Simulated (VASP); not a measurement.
Ta8C6N (a cell with a defect): single point with PBEsol

Ta8C6N (a cell with a defect):

```xyz
15
Lattice="-4.4398 -4.4398 0.0000 0.0000 -4.4398 4.4398 -4.4398 0.0000 4.4398" Properties=species:S:1:pos:R:3 pbc="T T T"
Ta   -2.1142   -4.5218    2.2199
Ta    0.0088   -2.2519    2.2199
Ta   -2.2274   -2.2274   -0.0403
Ta    0.0112    0.0112    0.0054
Ta   -4.4287   -4.4287    4.4345
Ta   -2.2274   -2.2274    4.4802
Ta   -4.5218   -2.1142    2.2199
Ta   -2.2519    0.0088    2.2199
N    -4.0845   -4.0845    2.2199
C    -4.4505   -6.6522    4.4310
C    -2.2123   -4.4505    4.4486
C    -6.6522   -4.4505    4.4310
C    -4.4505   -2.2123    4.4486
C    -6.7030   -6.7030    6.6598
C    -4.3835   -4.3835    6.6598
```

| Property | Result |
| --- | --- |
| Program | VASP 6.6.1 |
| Task | single point |
| Functional | PBEsol |
| Potentials or basis | VASP PAW PBE potentials, release 64 (Ta_pv, N, C) |
| Cutoff | 520 eV |
| k mesh | 5 × 5 × 5 |
| Occupations | gaussian, width 0.1 eV |
| Spin | no spin polarisation |

```yaml
Pressure: -1.0 GPa
Largest_force: 3.482 eV/Å
Band_gap_on_the_k_mesh: none (metal or under the smearing width)
```

Forces on the atoms (eV/Å):
```
Ta  -0.142  0.634  0.000
Ta   0.120  0.224  0.000
Ta   0.215  0.215 -0.006
Ta   0.090  0.090 -0.169
Ta   0.090  0.090  0.169
Ta   0.215  0.215  0.006
Ta   0.634 -0.142  0.000
Ta   0.224  0.120  0.000
N   -2.462 -2.462  0.000
C    0.219  0.108  0.094
C    0.108  0.219 -0.094
C    0.108  0.219  0.094
C    0.219  0.108 -0.094
C    0.358  0.358  0.000
C    0.003  0.003  0.000
```

Stress tensor (GPa, compression positive):
```
 0.56 -1.91  0.00
-1.91  0.56  0.00
 0.00  0.00 -4.00
```

Levels at points of the mesh, in eV from the Fermi level:
| k point | band 55 | band 56 | band 57 | band 58 | band 59 | band 60 | band 61 | band 62 | band 63 | band 64 |
| --- | --- | --- | --- | --- | --- | --- | --- | --- | --- | --- |
| (0.00, 0.00, 0.00) | -1.05 | -1.00 | -1.00 | -0.77 | -0.68 | 0.92 | 1.17 | 2.33 | 2.33 | 2.48 |

Run time: 21 min on 1 thread of AMD EPYC 7R43 64-Core Processor (Zen 3), on a shared host, peak memory 0.42 GiB.

Caveat: the PAW data sets were made with another functional, which shifts forces and pressure a little. Spin-orbit coupling is left out, which matters for the levels of Ta.
